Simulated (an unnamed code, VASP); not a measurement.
# CoTe: VASP beside the unnamed code

Aim: how closely do two programs agree when they are given the same cell, functional and k mesh? The cell is taken from a series of VASP runs on this material, whose earlier steps may have relaxed, scaled or displaced it; both programs get it as it stands.

Calculated with the unnamed code; plane waves, with VASP 6.6.1 beside it; relaxation of cell and atoms at PBEsol and relaxation of cell and atoms at PBEsol with D3(BJ).

**1. Set-up**

Symmetry: P6_3/mmc, No. 194, hexagonal system. Conventional cell: a = 3.852 Å, b = 3.852 Å, c = 5.198 Å, α = 90.00°, β = 90.00°, γ = 120.00°. Nearest to Te lie 6 Co at 2.58 Å. Nearest to Co lie 6 Te at 2.58 Å and 2 Co at 2.60 Å. Farther neighbours and most contacts between anions are not listed.

As a file:

```xyz
4
Lattice="3.8519 0.0000 0.0000 -1.9260 3.3359 0.0000 0.0000 0.0000 5.1985" Properties=species:S:1:pos:R:3 pbc="T T T"
Te    1.9260    1.1120    3.8989
Te    0.0000    2.2239    1.2996
Co    0.0000    0.0000    2.5992
Co    0.0000    0.0000    0.0000
```

**2. VASP: relaxation of cell and atoms, PBEsol**

The relaxed volume is the usual yardstick between codes: its relative difference is about their pressure difference at one cell divided by the bulk modulus.

Lines of VASP's logs that name or quote its potential files are left out.

Contents of INCAR:

```
SYSTEM = CoTe
PREC = Accurate
ENCUT = 450
EDIFF = 1E-06
NELM = 100
ISMEAR = 1
SIGMA = 0.15
LREAL = .FALSE.
ALGO = Normal
GGA = PS
NBANDS = 23
ISPIN = 2
MAGMOM = 0 0 2 -2
LMAXMIX = 4
LORBIT = 11
LWAVE = .FALSE.
LCHARG = .FALSE.
KPAR = 4
IBRION = 2
NSW = 50
ISIF = 3
EDIFFG = -0.004
```

Contents of POSCAR:

```
CoTe
1.0
    3.8519281290      0.0000000000      0.0000000000
   -1.9259640646      3.3358676133      0.0000000000
    0.0000000000      0.0000000000      5.1984710027
Te Co
2 2
Direct
    0.6666666667      0.3333333333      0.7500000000
    0.3333333333      0.6666666667      0.2500000000
    0.0000000000      0.0000000000      0.5000000000
    0.0000000000      0.0000000000      0.0000000000
```

Contents of KPOINTS:

```
Automatic mesh
0
Gamma
10 10 8
0 0 0
```

Potentials, in the order of the species: Te and Co (PBE family, release 64).

Launch:

```bash
> mpirun -np 4 vasp_std
```

Numbers of over 12 decimals in the logs are rounded to 6 here.

The program printed:

```text
[banner, memory and clock lines left out]
running    4 mpi-ranks, on    1 nodes
 distrk:  each k-point on    1 cores,    4 groups
 distr:  one band on    1 cores,    1 groups

 POSCAR found type information on POSCAR TeCo
 POSCAR found :  2 types and       4 ions
|                                                                             |
|               ----> ADVICE to this user running VASP <----                  |
|                                                                             |
|     You enforced a specific xc type in the INCAR file but a different       |
|     [... a line on the potential file left out ...]
|     I HOPE YOU KNOW WHAT YOU ARE DOING!                                     |
|                                                                             |

 LDA part: xc-table for (Slater+PW92), standard interpolation
 POSCAR, INCAR and KPOINTS ok, starting setup
 FFT: planning ... GRIDC
 FFT: planning ... GRID_SOFT
 FFT: planning ... GRID
 WAVECAR not read
 entering main loop
       N       E                     dE             d eps       ncg     rms          rms(c)
DAV:   1     0.172741769680E+03    0.17274E+03   -0.11202E+04  6440   0.118E+03
DAV:   2    -0.128987010492E+02   -0.18564E+03   -0.17526E+03  6531   0.271E+02
DAV:   3    -0.234649506690E+02   -0.10566E+02   -0.10165E+02  8194   0.779E+01
DAV:   4    -0.237715664134E+02   -0.30662E+00   -0.30624E+00  7967   0.126E+01
DAV:   5    -0.237812240223E+02   -0.96576E-02   -0.96566E-02  9024   0.224E+00    0.173E+01
DAV:   6    -0.260159843914E+02   -0.22348E+01   -0.19419E+01  6999   0.696E+01    0.162E+01
DAV:   7    -0.230441744012E+02    0.29718E+01   -0.11635E+01  7497   0.597E+01    0.586E+00
DAV:   8    -0.230409451892E+02    0.32292E-02   -0.10671E+00  9044   0.922E+00    0.251E+00
DAV:   9    -0.230318111490E+02    0.91340E-02   -0.12607E-01  8480   0.449E+00    0.123E+00
DAV:  10    -0.230321493555E+02   -0.33821E-03   -0.59433E-03  7556   0.656E-01    0.945E-01
DAV:  11    -0.230318461889E+02    0.30317E-03   -0.74164E-03  9782   0.113E+00    0.232E-01
DAV:  12    -0.230318509922E+02   -0.48033E-05   -0.12143E-03 10031   0.456E-01    0.572E-02
DAV:  13    -0.230318581971E+02   -0.72050E-05   -0.85554E-05  9229   0.939E-02    0.511E-02
DAV:  14    -0.230318497429E+02    0.84542E-05   -0.65475E-06  7342   0.305E-02    0.240E-02
DAV:  15    -0.230318488201E+02    0.92277E-06   -0.34974E-06  6116   0.231E-02
   1 F= -.23031849E+02 E0= -.23031980E+02  d E =-.230318E+02  mag=     0.0000
[...]
2 F= -.23031837E+02 E0= -.23031967E+02  d E =0.113565E-04  mag=     0.0000
[...]
3 F= -.23031846E+02 E0= -.23031977E+02  d E =0.257104E-05  mag=    -0.0000
[...]
4 F= -.23031848E+02 E0= -.23031980E+02  d E =0.362565E-06  mag=    -0.0000
[...]
5 F= -.23031849E+02 E0= -.23031981E+02  d E =-.146540E-06  mag=    -0.0000
[...]
6 F= -.23031849E+02 E0= -.23031980E+02  d E =-.427447E-06  mag=    -0.0000
[...]
7 F= -.23031849E+02 E0= -.23031981E+02  d E =-.201439E-06  mag=     0.0000
 curvature:  -0.00 expect dE=-0.252E-07 dE for cont linesearch -0.176E-07
 ZBRENT: bisectioning
 opt :   0.0380  next Energy=   -23.031849 (dE=-0.343E-06)
 bond charge predicted
       N       E                     dE             d eps       ncg     rms          rms(c)
DAV:   1    -0.230318490308E+02    0.94210E-08   -0.15415E-08  3311   0.175E-03    0.572E-04
DAV:   2    -0.230318490518E+02   -0.20907E-07   -0.45123E-08  3283   0.384E-03
   8 F= -.23031849E+02 E0= -.23031980E+02  d E =-.231639E-06  mag=    -0.0000
 curvature:  -0.01 expect dE=-0.821E-08 dE for cont linesearch -0.661E-09
 trial: gam= 0.04875 g(F)=  0.688E-48 g(S)=  0.121E-05 ort = 0.850E-06 (trialstep = 0.808E+00)
 search vector abs. value=  0.131E-05
 reached required accuracy - stopping structural energy minimisation
```

Parts of OUTCAR (step 2):

```text
ion  position               nearest neighbor table
   1  0.667  0.333  0.750-   3 2.58   4 2.58   3 2.58   4 2.58   3 2.58   4 2.58   2 3.42   2 3.42
                             2 3.42   2 3.42   2 3.42   2 3.42
   2  0.333  0.667  0.250-   3 2.58   4 2.58   3 2.58   4 2.58   3 2.58   4 2.58   1 3.42   1 3.42
                             1 3.42   1 3.42   1 3.42   1 3.42
   3  0.000  0.000  0.500-   1 2.58   2 2.58   1 2.58   2 2.58   1 2.58   2 2.58   4 2.60   4 2.60

  LATTYP: Found a hexagonal cell.
 ALAT       =     3.8519281290
 C/A-ratio  =     1.3495763235

 Subroutine GETGRP returns: Found 24 space group operations
 (whereof 12 operations were pure point group operations)

The static configuration has the point symmetry D_3d.
 The point group associated with its full space group is D_6h.

 Found     70 irreducible k-points:

   k-points           NKPTS =     70   k-points in BZ     NKDIM =     70   number of bands    NBANDS=     23

   dimension x,y,z NGX =    28 NGY =   28 NGZ =   36
   dimension x,y,z NGXF=    56 NGYF=   56 NGZF=   72

   ENCUT  =  450.0 eV  33.07 Ry    5.75 a.u.   6.66  6.66  8.99*2*pi/ulx,y,z

   NELECT =      30.0000    total number of electrons

 k-points in reciprocal lattice and weights: Automatic mesh
   0.00000000  0.00000000  0.00000000       0.001
   0.10000000  0.00000000  0.00000000       0.007
   0.20000000  0.00000000  0.00000000       0.007
   0.30000000  0.00000000  0.00000000       0.007
   0.40000000  0.00000000  0.00000000       0.007
   0.50000000  0.00000000  0.00000000       0.004
   0.10000000  0.10000000  0.00000000       0.007
   0.20000000  0.10000000  0.00000000       0.015
   0.30000000  0.10000000  0.00000000       0.015
[...]
0.40000000  0.20000000  0.50000000       0.007
   0.30000000  0.30000000  0.50000000       0.007

 average (electrostatic) potential at core
       1 -84.1988       2 -84.1988       3 -76.9798       4 -76.9798

 E-fermi :  11.0447

 spin component 1
 k-point     1 :       0.0000    0.0000    0.0000
  band No.  band energies     occupation
    ...
     10       9.3348      1.00000
     11      10.1513      1.00000
     12      10.1513      1.00000
     13      10.3326      1.00000
     14      10.3326      1.00000
     15      11.6366     -0.00000
     16      12.6089     -0.00000
     17      13.2637     -0.00000
     18      13.2868     -0.00000
     19      13.2868     -0.00000
    ...

 k-point     2 :       0.1000    0.0000    0.0000
  band No.  band energies     occupation
    ...
     10       9.3725      1.00000
     11       9.8711      1.00000
     12      10.1691      1.00000
     13      10.3173      1.00000
     14      10.3340      1.00000
     15      11.5848     -0.00000
     16      12.4842     -0.00000
     17      12.7158     -0.00000
     18      13.3048     -0.00000
     19      14.3551      0.00000
    ...

 k-point     3 :       0.2000    0.0000    0.0000
  band No.  band energies     occupation
    ...
     10       9.4745      1.00000
     11       9.6296      1.00000
     12      10.0671      1.00000
     13      10.2844      1.00000
     14      10.3393      1.00000
     15      11.3851     -0.00305
     16      11.8577     -0.00000
     17      12.7713     -0.00000
     18      13.4544     -0.00000
     19      14.7160      0.00000
    ...

 k-point     4 :       0.3000    0.0000    0.0000
  band No.  band energies     occupation
    ...
     11       9.6074      1.00000
     12       9.8401      1.00000
     13      10.2464      1.00000
     14      10.3497      1.00000
     15      10.9077      1.01368
     16      11.3002     -0.01841
     17      12.5760     -0.00000
     18      13.7075     -0.00000
     19      14.5682      0.00000
     20      16.2984      0.00000
    ...

 k-point     5 :       0.4000    0.0000    0.0000
  band No.  band energies     occupation
    ...
     12       9.7199      1.00000
     13      10.1656      1.00000
     14      10.3252      1.00000
     15      10.3637      1.00000
     16      10.9710      0.86543
     17      12.4098     -0.00000
     18      13.9146     -0.00000
     19      14.5364      0.00000
     20      15.6469      0.00000
     21      15.9615      0.00000
    ...

 k-point     6 :       0.5000    0.0000    0.0000
  band No.  band energies     occupation
    ...
     12       9.7638      1.00000
     13       9.9444      1.00000
     14      10.2433      1.00000
     15      10.3712      1.00000
     16      10.8787      1.03295
     17      12.3616     -0.00000
     18      13.9907     -0.00000
     19      14.5737      0.00000
     20      15.3703      0.00000
     21      15.7763      0.00000
    ...

  Total       -0.0045231     -0.0045231      0.0077112      0.0000000     -0.0000000      0.0000000
  in kB       -0.1084870     -0.1084870      0.1849544      0.0000000     -0.0000000      0.0000000
  external PRESSURE =      -0.0106732 kB  Pullay stress =       0.0000000 kB

  energy-cutoff  :      450.00
  volume of cell :       66.80
      direct lattice vectors                 reciprocal lattice vectors
     3.851945341 -0.000000000  0.000000000     0.259609084  0.149885374  0.000000000
    -1.925972671  3.335882520  0.000000000     0.000000000  0.299770749  0.000000000
     0.000000000  0.000000000  5.198520013     0.000000000  0.000000000  0.192362441

 POSITION                                       TOTAL-FORCE (eV/Angst)
 -----------------------------------------------------------------------------------
      1.92597      1.11196      3.89889        -0.000000      0.000000      0.000000
     -0.00000      2.22392      1.29963        -0.000000     -0.000000      0.000000
      0.00000      0.00000      2.59926         0.000000      0.000000      0.000000
      0.00000      0.00000      0.00000         0.000000      0.000000      0.000000
 -----------------------------------------------------------------------------------
    total drift:                               -0.000000      0.000000      0.000000

  FREE ENERGIE OF THE ION-ELECTRON SYSTEM (eV)
  ---------------------------------------------------
  free  energy   TOTEN  =       -23.0318490518 eV

  energy  without entropy=      -23.0322433330  energy(sigma->0) =      -23.03198048

 reached required accuracy - stopping structural energy minimisation

 total charge
# of ion       s       p       d       tot
------------------------------------------
    1        1.351   1.925   0.128   3.404
    2        1.351   1.925   0.128   3.404
    3        0.402   0.459   7.545   8.406
    4        0.402   0.459   7.545   8.406
--------------------------------------------------
tot          3.505   4.768  15.347  23.620

 magnetization (x)
# of ion       s       p       d       tot
------------------------------------------
    1        0.000   0.000   0.000   0.000
    2        0.000   0.000   0.000   0.000
    3       -0.000   0.000   0.000   0.000
    4        0.000  -0.000  -0.000  -0.000
--------------------------------------------------
tot          0.000   0.000   0.000   0.000

[... 1 further part left out ...]
```

(Continued in part 2 of 2.)

[Lines on the potential files, build, host, timing and source positions are cut from VASP's logs without a mark.]

[Logs are printed without paths, hosts, clocks, repeated set-up lines and the standing remarks that a program may print on its own settings, such as how far it seeks lower states.]

[Hosts, paths, dates, database ids (printed as entryN), source tags and the programs' standing remarks are cut or masked in the printed files.]
